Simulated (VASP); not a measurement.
# TlS (Pm-3m) in VASP: a series of runs, part 2 of 2

VASP 6.6.1. Earlier steps stand in the parts before.

## 4. Relaxation of cell and atoms, PBEsol+D4, target pressure 30 GPa, at which the enthalpy is minimised

Input file INCAR:

```
  PREC = Accurate
  ENCUT = 500
  EDIFF = 1E-7
  ISMEAR = -1
  SIGMA = 0.1
  LREAL = F
  LASPH = T
  NELM = 120
  ALGO = Normal
  ISIF = 3
  LWAVE = F
  LCHARG = F
  GGA = PS
  IVDW = 13
  IBRION = 2
  NSW = 80
  EDIFFG = -0.005
  PSTRESS = 300.0
  GGA_COMPAT = F
  NELMIN = 4
```

Input file KPOINTS:

```
regular mesh
0
Gamma
  7 7 7
```

Input file POSCAR:

```
TlS
1.0
    3.5956350000      0.0000000000      0.0000000000
    0.0000000000      3.5956350000      0.0000000000
    0.0000000000      0.0000000000      3.5956350000
Tl S
1 1
Direct
    0.5000000000      0.5000000000      0.5000000000
    0.0000000000      0.0000000000      0.0000000000
```

Potentials or basis: VASP PAW PBE potentials, release 64 (Tl_d, S).

Launch:

```sh
> cat potpaw_PBE.64/Tl_d/POTCAR potpaw_PBE.64/S/POTCAR > POTCAR
> mpirun -np 1 vasp_std > vasp.out
```

OUTCAR:

```text
PREC = Accurate
   ENCUT = 500
   EDIFF = 1E-7
   ISMEAR = -1
   LREAL = F
   LASPH = T
   NELM = 120
   ISIF = 3
   GGA = PS
   IVDW = 13
   IBRION = 2
   NSW = 80
   EDIFFG = -0.005
   PSTRESS = 300.0
   NELMIN = 4

 ion  position               nearest neighbor table
   1  0.500  0.500  0.500-   2 3.11   2 3.11   2 3.11   2 3.11   2 3.11   2 3.11   2 3.11   2 3.11

   2  0.000  0.000  0.000-   1 3.11   1 3.11   1 3.11   1 3.11   1 3.11   1 3.11   1 3.11   1 3.11

  LATTYP: Found a simple cubic cell.
 ALAT       =     3.5956350000

  Lattice vectors:

 A1 = (   3.5956350000,   0.0000000000,   0.0000000000)
 A2 = (   0.0000000000,   3.5956350000,   0.0000000000)
 A3 = (   0.0000000000,   0.0000000000,   3.5956350000)

Analysis of symmetry for initial positions (statically):
=====================================================================
 Subroutine PRICEL returns:
 Original cell was already a primitive cell.

 Routine SETGRP: Setting up the symmetry group for a
 simple cubic supercell.

 Subroutine GETGRP returns: Found 48 space group operations
 (whereof 48 operations were pure point group operations)
 out of a pool of 48 trial point group operations.

The static configuration has the point symmetry O_h .

Analysis of symmetry for dynamics (positions and initial velocities):
=====================================================================
 Subroutine PRICEL returns:
 Original cell was already a primitive cell.

 Routine SETGRP: Setting up the symmetry group for a
 simple cubic supercell.

 Subroutine GETGRP returns: Found 48 space group operations
 (whereof 48 operations were pure point group operations)
 out of a pool of 48 trial point group operations.

The dynamic configuration has the point symmetry O_h .

 Subroutine INISYM returns: Found 48 space group operations
 (whereof 48 operations are pure point group operations),
 and found     1 'primitive' translations

----------------------------------------------------------------------------------------

                                     Primitive cell

  volume of cell :      46.4865

  direct lattice vectors                    reciprocal lattice vectors
     3.595635000  0.000000000  0.000000000     0.278114992  0.000000000  0.000000000
     0.000000000  3.595635000  0.000000000     0.000000000  0.278114992  0.000000000
     0.000000000  0.000000000  3.595635000     0.000000000  0.000000000  0.278114992

  length of vectors
     3.595635000  3.595635000  3.595635000     0.278114992  0.278114992  0.278114992

  position of ions in fractional coordinates (direct lattice)
     0.500000000  0.500000000  0.500000000
     0.000000000  0.000000000  0.000000000

  ion indices of the primitive-cell ions
   primitive index   ion index
                 1           1
                 2           2

----------------------------------------------------------------------------------------

 KPOINTS: regular mesh

Automatic generation of k-mesh.
 Grid dimensions read from file:
 generate k-points for:    7    7    7

 Generating k-lattice:

  Cartesian coordinates                     Fractional coordinates (reciprocal lattice)
[... 39 lines left out ...]
   total plane-waves  NPLWV =  21952
   dimension x,y,z NGX =    28 NGY =   28 NGZ =   28
   dimension x,y,z NGXF=    56 NGYF=   56 NGZF=   56
   ions per type =               1   1
   NGX,Y,Z   is equivalent  to a cutoff of  12.95, 12.95, 12.95 a.u.
   NGXF,Y,Z  is equivalent  to a cutoff of  25.89, 25.89, 25.89 a.u.
 SYSTEM =  unknown system
   PREC   = accura    normal or accurate (medium, high low for compatibility)
   ISTART =      0    job   : 0-new  1-cont  2-samecut
   ICHARG =      2    charge: 1-file 2-atom 10-const
   ISPIN  =      1    spin polarized calculation?
   LNONCOLLINEAR =      F non collinear calculations
   LSORBIT =      F    spin-orbit coupling
   LASPH  =      T    aspherical Exc in radial PAW
   ENCUT  =  500.0 eV  36.75 Ry    6.06 a.u.   6.56  6.56  6.56*2*pi/ulx,y,z
   NELM   =    120;   NELMIN=  4; NELMDL= -5     # of ELM steps
   EDIFF  = 0.1E-06   stopping-criterion for ELM
   LREAL  =      F    real-space projection
   EDIFFG = -.5E-02   stopping-criterion for IOM
   NSW    =     80    number of steps for IOM
   IBRION =      2    ionic relax: 0-MD 1-quasi-New 2-CG
   NFREE  =      1    steps in history (QN), initial steepest desc. (CG)
   ISIF   =      3    stress and relaxation
   ISYM   =      2    0-nonsym 1-usesym 2-fastsym
   POTIM  = 0.5000    time-step for ionic-motion
   TEBEG  =    0.0;   TEEND  =   0.0 temperature during run
   PSTRESS=  300.0 pullay stress
   NELECT =      19.0000    total number of electrons
   NUPDOWN=      -1.0000    fix difference up-down
   EMIN   =  10.00;   EMAX   =-10.00  energy-range for DOS
   EFERMI =   0.00;   METHOD = LEGACY
   ISMEAR =    -1;   SIGMA  =   0.10  broadening in eV -4-tet -1-fermi 0-gaus
   EFERMI_NEDOS =   21; number of points for ismear=-14 and -15
   IALGO  =     38    algorithm
   IMIX   =      4    mixing-type and parameters
     AMIX     =   0.40;   BMIX     =  1.00
     AMIX_MAG =   1.60;   BMIX_MAG =  1.00
  volume/ion in A,a.u.               =      23.24       156.85
  Fermi-wavevector in a.u.,A,eV,Ry     =   1.214928  2.295880 20.082870  1.476049
  Thomas-Fermi vector in A             =   2.350331
   LORBIT       =      0    0 simple, 1 ext, 2 COOP (PROOUT), +10 PAW based schemes
   GGA     = PS    functional components
   LHFCALC =     F    Hartree Fock is set to
   AEXX    =    0.0000 exact exchange contribution
   IVDW    =    13    specifies the selected vdW correction
   LEPSILON=     F    determine dielectric tensor
   LRPA    =     F    only Hartree local field effects (RPA)
 conjugate gradient relaxation of ions
 non-spin polarized calculation
  energy-cutoff  :      500.00
  volume of cell :       46.49
 maximum number of plane-waves:      1197
 NGX is ok and might be reduce to    28
   NGX = 13   NGY = 13   NGZ = 13

--------------------------------------- Ionic step        1  -------------------------------------------

 number of electron      18.9999995 magnetization

 Free energy of the ion-electron system (eV)
  ---------------------------------------------------
  ext. energy  EPLUGINS =         0.00000000
  ---------------------------------------------------
  free energy    TOTEN  =        -7.03401534 eV

  energy without entropy =       -6.99395472  energy(sigma->0) =       -7.01398503

------------------------ aborting loop because EDIFF is reached ----------------------------------------

  DFT-D4 for vdW energy calculation

  Edisp (eV):   -0.43671
[... 113 lines left out ...]
  energy  without entropy=       -7.0930823021  energy(sigma->0) =       -7.09903230

  enthalpy is  TOTEN    =        -0.6651387996 eV   P V=        6.4398435043

 E-fermi :   9.8804     XC(G=0): -12.1247

 val. band max:        9.5679764617   @ k =   0.4286   0.0000   0.0000
 cond. band min:       9.9559170593   @ k =   0.2857   0.2857   0.2857
 fundamental gap:      0.3879405976
 Fermi energy:         9.8803656229

 k-point     1 :       0.0000    0.0000    0.0000
  band No.  band energies     occupation
      1      -5.7098      2.00000
      2      -2.0545      2.00000
      3      -2.0545      2.00000
      4      -1.0669      2.00000
      5      -1.0669      2.00000
      6      -1.0669      2.00000
      7       6.5529      2.00000
      8       7.7295      2.00000
      9       7.7295      2.00000
     10       7.7295      2.00000
     11      16.0171      0.00000
     12      16.0171      0.00000
     13      21.6879      0.00000
[... 290 lines left out ...]
  band No.  band energies     occupation
      1      -2.6965      2.00000
      2      -2.0919      2.00000
      3      -2.0919      2.00000
      4      -0.9303      2.00000
      5      -0.7825      2.00000
      6      -0.7825      2.00000
      7       5.7450      2.00000
      8       6.9807      2.00000
      9       6.9807      2.00000
     10       8.1778      2.00000
     11      10.4299      0.00818
     12      10.4299      0.00818
     13      12.2962      0.00000

[... ionic steps 4 to 12 ...]

--------------------------------------- Ionic step       13  -------------------------------------------

 number of electron      19.0000003 magnetization

------------------------ aborting loop because EDIFF is reached ----------------------------------------
[... 79 lines left out ...]
--------------------------------------- Ionic step       15  -------------------------------------------

 number of electron      19.0000003 magnetization

 Free energy of the ion-electron system (eV)
  ---------------------------------------------------
  ext. energy  EPLUGINS =         0.00000000
  ---------------------------------------------------
  free energy    TOTEN  =        -6.26267878 eV

  energy without entropy =       -6.25295464  energy(sigma->0) =       -6.25781671

 E-fermi :  10.2172     XC(G=0): -12.2310

 val. band max:        9.8984566001   @ k =   0.4286   0.0000   0.0000
 cond. band min:      10.3085030241   @ k =   0.2857   0.2857   0.2857
 fundamental gap:      0.4100464240
 Fermi energy:        10.2172323767

 k-point     1 :       0.0000    0.0000    0.0000
  band No.  band energies     occupation
      1      -5.5936      2.00000
      2      -1.8274      2.00000
      3      -1.8274      2.00000
      4      -0.7892      2.00000
      5      -0.7892      2.00000
      6      -0.7892      2.00000
      7       6.9690      2.00000
      8       7.9887      2.00000
      9       7.9887      2.00000
     10       7.9887      2.00000
     11      16.3139      0.00000
     12      16.3139      0.00000
     13      22.2222      0.00000
[... 339 lines left out ...]
  energy  without entropy=       -6.8595278487  energy(sigma->0) =       -6.86438992

  enthalpy is  TOTEN    =        -0.7018048480 eV   P V=        6.1674471388

 reached required accuracy - stopping structural energy minimisation
```

It took 53 s on 1 thread of Intel Xeon 6975P-C (Granite Rapids), shared host; peak memory 0.17 GiB.

Results:

- Free energy: -6.8693 eV
- Relaxed volume: 16.47 Å³/atom
- Relaxed cell: a = 3.206 Å, b = 3.206 Å, c = 3.206 Å, α = 90.00°, β = 90.00°, γ = 90.00°
- Space group after relaxing (to 0.05 Å): Pm-3m (No. 221)
- Energy change on relaxing (the enthalpy is what falls): +300.7 meV/atom
- Ionic steps: 15
- Pressure after relaxing: 30.0 GPa
- Dispersion energy per atom: -0.303 eV

Step by step:
```csv
step,energy change (eV),largest force (eV/Å),pressure (GPa),volume (Å³)
1,0.0000,0.0000,-4.79,46.49
2,9.9301,0.0000,298.03,20.13
3,0.3657,0.0000,22.18,34.39
4,0.4857,0.0000,26.24,33.60
5,0.6048,0.0000,30.12,32.92
6,0.5605,0.0000,28.71,33.16
7,0.5632,0.0000,28.80,33.15
8,0.5713,0.0000,29.06,33.10
9,0.5714,0.0000,29.06,33.10
10,0.5719,0.0000,29.07,33.10
11,0.5728,0.0000,29.11,33.09
12,0.5747,0.0000,29.17,33.08
13,0.5785,0.0000,29.30,33.06
14,0.5861,0.0000,29.54,33.02
15,0.6015,0.0000,30.02,32.94
```

Final structure:
```
CELL_PARAMETERS angstrom
3.20552 0.00000 0.00000
0.00000 3.20552 0.00000
0.00000 0.00000 3.20552
ATOMIC_POSITIONS crystal
Tl 0.50000 0.50000 0.50000
S 0.00000 0.00000 0.00000
```

Caveat: the cell is relaxed towards a set pressure, so the enthalpy falls and the energy may rise; the volume moved by over 15 % at a fixed basis, so the end points are rough; the PAW data sets were made with another functional, which shifts forces and pressure a little; spin-orbit coupling is left out, which moves the levels of the heavy elements; pairwise dispersion overbinds metals, which lowers pressure and volume.

## 5. Relaxation of cell and atoms, PBEsol+D4, target pressure 40 GPa, at which the enthalpy is minimised

Input file INCAR:

```
SYSTEM = TlS
  PREC = Accurate
  ENCUT = 500
  EDIFF = 1E-7
  ISMEAR = -1
  SIGMA = 0.1
  LREAL = .FALSE.
  LASPH = .TRUE.
  NELM = 120
  ALGO = Normal
  ISIF = 3
  LWAVE = .FALSE.
  LCHARG = .FALSE.
  GGA = PS
  IVDW = 13
  IBRION = 2
  NSW = 80
  EDIFFG = -0.005
  PSTRESS = 400.0
  GGA_COMPAT = .FALSE.
  NELMIN = 4
```

Input file KPOINTS:

```
Automatic mesh
0
G
  7 7 7
  0 0 0
```

POSCAR is that of step 4.

Launch:

```sh
> cat potpaw_PBE.64/Tl_d/POTCAR potpaw_PBE.64/S/POTCAR > POTCAR
> mpirun -np 1 vasp_std > vasp.out
```

Wall time 56 s (1 thread of Intel Xeon 6975P-C (Granite Rapids), shared host); peak memory 0.18 GiB.

The run converged. Its results:

```
Free energy                                            : -6.5469 eV
Relaxed volume                                         : 15.73 Å³/atom
Relaxed cell                                           : a = 3.157 Å, b = 3.157 Å, c = 3.157 Å, α = 90.00°, β = 90.00°, γ = 90.00°
Space group after relaxing (to 0.05 Å)                 : Pm-3m (No. 221)
Energy change on relaxing (the enthalpy is what falls) : +461.9 meV/atom
Ionic steps                                            : 18
Pressure after relaxing                                : 40.0 GPa
Dispersion energy per atom                             : -0.317 eV
```

The path:
```csv
step,energy change (eV),largest force (eV/Å),pressure (GPa),volume (Å³)
1,0.0000,0.0000,-4.79,46.49
2,25.9938,0.0000,799.29,15.04
3,0.3520,0.0000,21.71,34.49
4,0.5536,0.0000,28.47,33.20
5,0.9552,0.0000,40.94,31.33
6,0.8892,0.0000,38.96,31.60
7,0.8907,0.0000,39.01,31.59
8,0.8954,0.0000,39.16,31.57
9,0.8955,0.0000,39.15,31.57
10,0.8956,0.0000,39.15,31.57
11,0.8959,0.0000,39.16,31.57
12,0.8965,0.0000,39.18,31.57
13,0.8977,0.0000,39.22,31.56
14,0.9000,0.0000,39.29,31.55
15,0.9047,0.0000,39.44,31.53
16,0.9142,0.0000,39.71,31.49
17,0.9332,0.0000,40.28,31.42
18,0.9238,0.0000,40.00,31.45
```

Final structure:
```
Tl S
1.0
     3.15667    0.00000    0.00000
     0.00000    3.15667    0.00000
     0.00000    0.00000    3.15667
Tl S
1 1
Cartesian
  1.5783 1.5783 1.5783
  0.0000 0.0000 0.0000
```

Levels at points of the mesh, in eV from the Fermi level:
```csv
k point,band 6,band 7,band 8,band 9,band 10,band 11,band 12,band 13
"(0.00, 0.00, 0.00)",-11.14,-3.03,-2.40,-2.40,-2.40,6.02,6.02,12.50
```

Caveat: the cell is relaxed towards a set pressure, so the enthalpy falls and the energy may rise; the volume moved by over 15 % at a fixed basis, so the end points are rough; the PAW data sets were made with another functional, which shifts forces and pressure a little; spin-orbit coupling is left out, which moves the levels of the heavy elements; pairwise dispersion overbinds metals, which lowers pressure and volume.

## 6. Summary

```tsv
cell	gap on the mesh (eV)	pressure (GPa)
relaxed to 10 GPa	none	10.0
relaxed to 20 GPa	none	20.0
relaxed to 30 GPa	none	30.0
relaxed to 40 GPa	none	40.0
```

Alike in all rows: task relaxation of cell and atoms; level PBEsol+D4; potentials or basis VASP PAW PBE potentials, release 64 (Tl_d, S); no spin polarisation; k mesh 7 × 7 × 7; cutoff (eV) 500; smearing fermi-dirac 0.1 eV.

Caveats: the cell is relaxed towards a set pressure, so the enthalpy falls and the energy may rise; the volume moved by over 15 % at a fixed basis, so the end points are rough; the PAW data sets were made with another functional, which shifts forces and pressure a little; spin-orbit coupling is left out, which moves the levels of the heavy elements; pairwise dispersion overbinds metals, which lowers pressure and volume.

Absolute energies hang on the potentials; compare differences alone.
